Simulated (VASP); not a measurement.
# LuIO (nod) (P4/nmm) in VASP: further runs, part 2 of 2

VASP 6.6.1.

## Step 3: Relaxation of cell and atoms, PBEsol

This run uses another cell than the first one, of 22.80 Å³/atom, 1.009 times its volume.

INCAR

```
SYSTEM = LuIO
PREC = Accurate
ENCUT = 600
EDIFF = 1E-6
ISMEAR = 0
SIGMA = 0.02
LREAL = .FALSE.
LASPH = .TRUE.
NELM = 100
ALGO = Normal
ISIF = 3
LWAVE = .FALSE.
LCHARG = .FALSE.
GGA = PS
IBRION = 2
NSW = 100
EDIFFG = -0.002
```

KPOINTS

```
regular mesh
0
G
  6 6 4
  0 0 0
```

POSCAR

```
LuIO
1.0
    3.8585000000      0.0000000000      0.0000000000
    0.0000000000      3.8585000000      0.0000000000
    0.0000000000      0.0000000000      9.1890000000
Lu I O
2 2 2
Direct
    0.0000000000      0.5000000000      0.3838600000
    0.5000000000      0.0000000000      0.6161400000
    0.5000000000      0.0000000000      0.1791800000
    0.0000000000      0.5000000000      0.8208200000
    0.0000000000      0.0000000000      0.5000000000
    0.5000000000      0.5000000000      0.5000000000
```

Potentials or basis: VASP PAW PBE potentials, release 64 (Lu, I, O).

On the command line:

```
$ cat potpaw_PBE.64/Lu/POTCAR potpaw_PBE.64/I/POTCAR potpaw_PBE.64/O/POTCAR > POTCAR
$ mpirun -np 1 vasp_std > vasp.out
```

OUTCAR:

```text
SYSTEM = LuIO
   PREC = Accurate
   ENCUT = 600
   EDIFF = 1E-6
   ISMEAR = 0
   LREAL = .FALSE.
   LASPH = .TRUE.
   NELM = 100
   ISIF = 3
   GGA = PS
   IBRION = 2
   NSW = 100
   EDIFFG = -0.002

 ion  position               nearest neighbor table
   1  0.000  0.500  0.384-   5 2.20   6 2.20   5 2.20   6 2.20   3 3.31   3 3.31   3 3.31   3 3.31
                             2 3.46   2 3.46   2 3.46   2 3.46
   2  0.500  0.000  0.616-   5 2.20   6 2.20   6 2.20   5 2.20   4 3.31   4 3.31   4 3.31   4 3.31
                             1 3.46   1 3.46   1 3.46   1 3.46
   3  0.500  0.000  0.179-   1 3.31   1 3.31   1 3.31   1 3.31
   4  0.000  0.500  0.821-   2 3.31   2 3.31   2 3.31   2 3.31
   5  0.000  0.000  0.500-   1 2.20   2 2.20   1 2.20   2 2.20
   6  0.500  0.500  0.500-   1 2.20   2 2.20   2 2.20   1 2.20

  LATTYP: Found a simple tetragonal cell.
 ALAT       =     3.8585000000
 C/A-ratio  =     2.3814953998

  Lattice vectors:

 A1 = (   3.8585000000,   0.0000000000,   0.0000000000)
 A2 = (   0.0000000000,   3.8585000000,   0.0000000000)
 A3 = (   0.0000000000,   0.0000000000,   9.1890000000)

Analysis of symmetry for initial positions (statically):
=====================================================================
 Subroutine PRICEL returns:
 Original cell was already a primitive cell.

 Routine SETGRP: Setting up the symmetry group for a
 simple tetragonal supercell.

 Subroutine GETGRP returns: Found 16 space group operations
 (whereof  8 operations were pure point group operations)
 out of a pool of 16 trial point group operations.

The static configuration has the point symmetry D_2d.
 The point group associated with its full space group is D_4h.

Analysis of symmetry for dynamics (positions and initial velocities):
=====================================================================
 Subroutine PRICEL returns:
 Original cell was already a primitive cell.

 Routine SETGRP: Setting up the symmetry group for a
 simple tetragonal supercell.

 Subroutine GETGRP returns: Found 16 space group operations
 (whereof  8 operations were pure point group operations)
 out of a pool of 16 trial point group operations.

The dynamic configuration has the point symmetry D_2d.
[... 128 lines left out ...]
     AMIX_MAG =   1.60;   BMIX_MAG =  1.00
  volume/ion in A,a.u.               =      22.80       153.87
  Fermi-wavevector in a.u.,A,eV,Ry     =   1.345791  2.543176 24.642237  1.811153
  Thomas-Fermi vector in A             =   2.473675
   LORBIT       =      0    0 simple, 1 ext, 2 COOP (PROOUT), +10 PAW based schemes
   GGA     = PS    functional components
   LHFCALC =     F    Hartree Fock is set to
   AEXX    =    0.0000 exact exchange contribution
   IVDW    =     0    specifies the selected vdW correction
   LEPSILON=     F    determine dielectric tensor
   LRPA    =     F    only Hartree local field effects (RPA)
 conjugate gradient relaxation of ions
 non-spin polarized calculation
 Gauss-broadening in eV      SIGMA  =   0.02
  energy-cutoff  :      600.00
  volume of cell :      136.81
 maximum number of plane-waves:      4612
 NGX is ok and might be reduce to    32
   NGX = 15   NGY = 15   NGZ = 37

--------------------------------------- Ionic step        1  -------------------------------------------

 number of electron      76.0000018 magnetization

 Free energy of the ion-electron system (eV)
  ---------------------------------------------------
  ext. energy  EPLUGINS =         0.00000000
  ---------------------------------------------------
  free energy    TOTEN  =       -39.88514468 eV

  energy without entropy =      -39.88514468  energy(sigma->0) =      -39.88514468

 E-fermi :   2.9493     XC(G=0): -10.0665

 val. band max:        2.8422928879   @ k =   0.3333   0.0000   0.0000
 cond. band min:       6.0125447481   @ k =   0.5000   0.5000   0.0000
 fundamental gap:      3.1702518603
 Fermi energy:         2.9493201238

 k-point     1 :       0.0000    0.0000    0.0000
  band No.  band energies     occupation
      1     -51.9229      2.00000
      2     -51.8983      2.00000
      3     -23.0429      2.00000
      4     -22.6757      2.00000
      5     -22.6757      2.00000
      6     -22.6536      2.00000
[... 1256 lines left out ...]
  FREE ENERGIE OF THE ION-ELECTRON SYSTEM (eV)
  ---------------------------------------------------
  free  energy   TOTEN  =       -39.8955834742 eV

  energy  without entropy=      -39.8955834742  energy(sigma->0) =      -39.89558347

[... ionic steps 4 to 58 ...]

--------------------------------------- Ionic step       59  -------------------------------------------

 number of electron      76.0000011 magnetization

------------------------ aborting loop because EDIFF is reached ----------------------------------------
[... 75 lines left out ...]
--------------------------------------- Ionic step       61  -------------------------------------------

 number of electron      76.0000011 magnetization

 Free energy of the ion-electron system (eV)
  ---------------------------------------------------
  ext. energy  EPLUGINS =         0.00000000
  ---------------------------------------------------
  free energy    TOTEN  =       -39.89718482 eV

  energy without entropy =      -39.89718482  energy(sigma->0) =      -39.89718482

 E-fermi :   3.0267     XC(G=0): -10.0984

 val. band max:        2.9253251386   @ k =   0.3333   0.0000   0.0000
 cond. band min:       6.0892879508   @ k =   0.5000   0.5000   0.0000
 fundamental gap:      3.1639628122
 Fermi energy:         3.0266844406

 k-point     1 :       0.0000    0.0000    0.0000
  band No.  band energies     occupation
      1     -51.7753      2.00000
      2     -51.7489      2.00000
      3     -22.9308      2.00000
      4     -22.5432      2.00000
      5     -22.5432      2.00000
      6     -22.5089      2.00000
[... 1176 lines left out ...]
  FREE ENERGIE OF THE ION-ELECTRON SYSTEM (eV)
  ---------------------------------------------------
  free  energy   TOTEN  =       -39.8971848198 eV

  energy  without entropy=      -39.8971848198  energy(sigma->0) =      -39.89718482

 reached required accuracy - stopping structural energy minimisation
```

OSZICAR:

```text
N       E                     dE             d eps       ncg     rms          rms(c)
DAV:   1     0.798762521786E+03    0.79876E+03   -0.32882E+04  4029   0.551E+03
DAV:   2     0.118895463187E+03   -0.67987E+03   -0.65035E+03  3244   0.908E+02
DAV:   3    -0.276076022788E+02   -0.14650E+03   -0.14207E+03  3057   0.224E+02
DAV:   4    -0.440277594567E+02   -0.16420E+02   -0.16320E+02  3819   0.682E+01
[... 413 lines left out ...]
DAV:   1    -0.398971846233E+02    0.13963E-07   -0.13966E-07  1365   0.658E-03    0.278E-04
DAV:   2    -0.398971846127E+02    0.10616E-07   -0.56493E-08  1365   0.562E-03
  60 F= -.39897185E+02 E0= -.39897185E+02  d E =-.635275E-06
       N       E                     dE             d eps       ncg     rms          rms(c)
DAV:   1    -0.398971846385E+02   -0.15181E-07   -0.12964E-06  1711   0.594E-02    0.182E-03
DAV:   2    -0.398971848198E+02   -0.18131E-06   -0.27946E-06  1605   0.216E-02
  61 F= -.39897185E+02 E0= -.39897185E+02  d E =-.207110E-06
```

Wall time 1.6 h (1 thread of Intel Xeon Platinum 8375C at 2.90GHz (Ice Lake), shared host); peak memory 0.43 GiB.

What came out:

```yaml
Free_energy: -39.8972 eV
Relaxed_volume: 22.58 Å³/atom
Relaxed_cell: a = 3.829 Å, b = 3.829 Å, c = 9.238 Å, α = 90.00°, β = 90.00°, γ = 90.00°
Space_group_after_relaxing_to_0.05_Å: P4/nmm (No. 129)
Energy_gained_by_relaxing: 2.0 meV/atom
Ionic_steps: 61
Pressure_after_relaxing: 0.0 GPa
Band_gap_on_the_k_mesh: 3.16 eV, indirect (least direct gap 3.42 eV)
```

Step by step:
```
step  energy change (eV)  largest force (eV/Å)  pressure (GPa)  volume (Å³)
   1              0.0000                0.1232           -1.44       136.81
   3             -0.0104                0.1078           -0.10       134.80
   5             -0.0104                0.1167            0.06       134.72
   7             -0.0117                0.0118           -0.02       134.47
   9             -0.0117                0.0100            0.04       134.45
  11             -0.0117                0.0163           -0.06       134.61
  13             -0.0117                0.0128           -0.04       134.54
  15             -0.0117                0.0116            0.05       134.51
  17             -0.0117                0.0119            0.01       134.53
  19             -0.0118                0.0177            0.04       134.71
  21             -0.0118                0.0243            0.04       134.99
  23             -0.0120                0.0195            0.01       135.08
  25             -0.0120                0.0226            0.16       135.16
  27             -0.0120                0.0193            0.09       135.21
  29             -0.0120                0.0109            0.13       135.32
  31             -0.0120                0.0043            0.10       135.47
  33             -0.0120                0.0094            0.01       135.54
  35             -0.0120                0.0051           -0.10       135.50
  37             -0.0120                0.0024           -0.07       135.50
  39             -0.0120                0.0065           -0.02       135.50
  41             -0.0120                0.0021            0.01       135.49
  43             -0.0120                0.0018           -0.04       135.49
  45             -0.0120                0.0047           -0.04       135.48
  47             -0.0120                0.0011           -0.03       135.48
  49             -0.0120                0.0046            0.05       135.45
  51             -0.0120                0.0046            0.03       135.45
  53             -0.0120                0.0046            0.01       135.46
  55             -0.0120                0.0013           -0.05       135.46
  57             -0.0120                0.0011           -0.02       135.46
  59             -0.0120                0.0021            0.00       135.46
  61             -0.0120                0.0009            0.01       135.46
```

Final structure:
```
Lu I O
1.0
     3.82921    0.00000    0.00000
     0.00000    3.82921    0.00000
     0.00000    0.00000    9.23848
Lu I O
2 2 2
Direct
  0.00000 0.50000 0.38428
  0.50000 0.00000 0.61572
  0.50000 0.00000 0.18216
  0.00000 0.50000 0.81784
  0.00000 0.00000 0.50000
  0.50000 0.50000 0.50000
```

Caveat: the PAW data sets were made with another functional, which shifts forces and pressure a little; spin-orbit coupling is left out, which moves the levels of the heavy elements; this functional lacks dispersion, which binds the layers, so the pressure and a relaxed spacing across them are unreliable. A k mesh can miss the band edges.

## Step 4: Single point, PBEsol

This run uses another cell than the first one, of 22.80 Å³/atom, 1.009 times its volume.

INCAR

```
SYSTEM = LuIO
PREC     = Accurate       ! precision mode
ENCUT    = 520            ! plane-wave cutoff, eV
EDIFF    = 1E-7           ! SCF threshold, eV
ISMEAR   = 0              ! smearing method
SIGMA    = 0.1            ! smearing width, eV
LREAL    = .False.        ! projectors in reciprocal space
LASPH    = .True.         ! aspherical terms in the spheres
NELM     = 100            ! most SCF steps
ALGO     = Normal         ! electronic algorithm
ISIF     = 2              ! what is computed and relaxed
LWAVE    = .False.        ! write WAVECAR
LCHARG   = .True.         ! write CHGCAR
GGA      = PS             ! functional
LELF     = .True.         ! ELF
LVHAR    = .True.       
NBANDS   = 47             ! bands
```

KPOINTS

```
regular mesh
0
Gamma
  6 6 2
  0 0 0
```

POSCAR is that of step 3.

On the command line:

```
$ cat potpaw_PBE.64/Lu/POTCAR potpaw_PBE.64/I/POTCAR potpaw_PBE.64/O/POTCAR > POTCAR
$ mpirun -np 1 vasp_std > vasp.out
```

It took 2.9 min on 1 thread of Intel Xeon Platinum 8375C at 2.90GHz (Ice Lake), shared host; peak memory 0.31 GiB.

It converged, with:

- Free energy: -39.8791 eV
- Pressure: -1.4 GPa
- Largest force: 0.123 eV/Å
- Band gap on the k mesh: 3.17 eV, indirect (least direct gap 3.37 eV)

Forces on the atoms (eV/Å):
```
Lu   0.000  0.000  0.123
Lu   0.000  0.000 -0.123
I    0.000  0.000  0.099
I    0.000  0.000 -0.099
O    0.000  0.000  0.000
O    0.000  0.000  0.000
```

Stress tensor (GPa, compression positive):
```
-1.65  0.00  0.00
 0.00 -1.65  0.00
 0.00  0.00 -0.86
```

Levels at points of the mesh, in eV from the valence-band top:
| k point | band 36 | band 37 | band 38 | band 39 | band 40 | band 41 |
| --- | --- | --- | --- | --- | --- | --- |
| (0.00, 0.00, 0.00) | -0.41 | -0.16 | -0.16 | 3.21 | 3.62 | 4.41 |
| (0.50, 0.00, 0.00) | -1.42 | -0.05 | -0.05 | 4.79 | 4.79 | 4.92 |
| (0.50, 0.50, 0.00) | -1.70 | -1.06 | -1.06 | 3.17 | 3.17 | 4.55 |
| (0.00, 0.00, 0.50) | -0.42 | -0.33 | -0.33 | 3.39 | 3.80 | 4.41 |
| (0.50, 0.00, 0.50) | -1.17 | -0.05 | -0.05 | 4.61 | 4.61 | 5.00 |
| (0.50, 0.50, 0.50) | -1.74 | -1.02 | -1.02 | 3.19 | 3.19 | 4.67 |

Caveat: the PAW data sets were made with another functional, which shifts forces and pressure a little; spin-orbit coupling is left out, which moves the levels of the heavy elements; this functional lacks dispersion, which binds the layers, so the pressure and a relaxed spacing across them are unreliable.

## Step 5: The runs side by side

```csv
task,cell,k mesh,cutoff (eV),smearing,gap on the mesh (eV),pressure (GPa),largest force (eV/Å)
single point,"a = 3.823, b = 3.823, c = 9.274 Å, 6 atoms",6 × 6 × 4,520,gaussian 0.02 eV,3.15,0.5,0.13
relaxation of cell and atoms,"relaxed from a = 3.858, b = 3.858, c = 9.189 Å, 6 atoms",6 × 6 × 4,600,gaussian 0.02 eV,3.16,0.0,-
single point,"a = 3.858, b = 3.858, c = 9.189 Å, 6 atoms",6 × 6 × 2,520,gaussian 0.1 eV,3.17,-1.4,0.12
```

Alike in all rows: level PBEsol; potentials or basis VASP PAW PBE potentials, release 64 (Lu, I, O); no spin polarisation.

Caveats: the PAW data sets were made with another functional, which shifts forces and pressure a little; spin-orbit coupling is left out, which moves the levels of the heavy elements; this functional lacks dispersion, which binds the layers, so the pressure and a relaxed spacing across them are unreliable.

Total energies depend on the potentials used, so only differences within one code and one set of settings carry meaning.
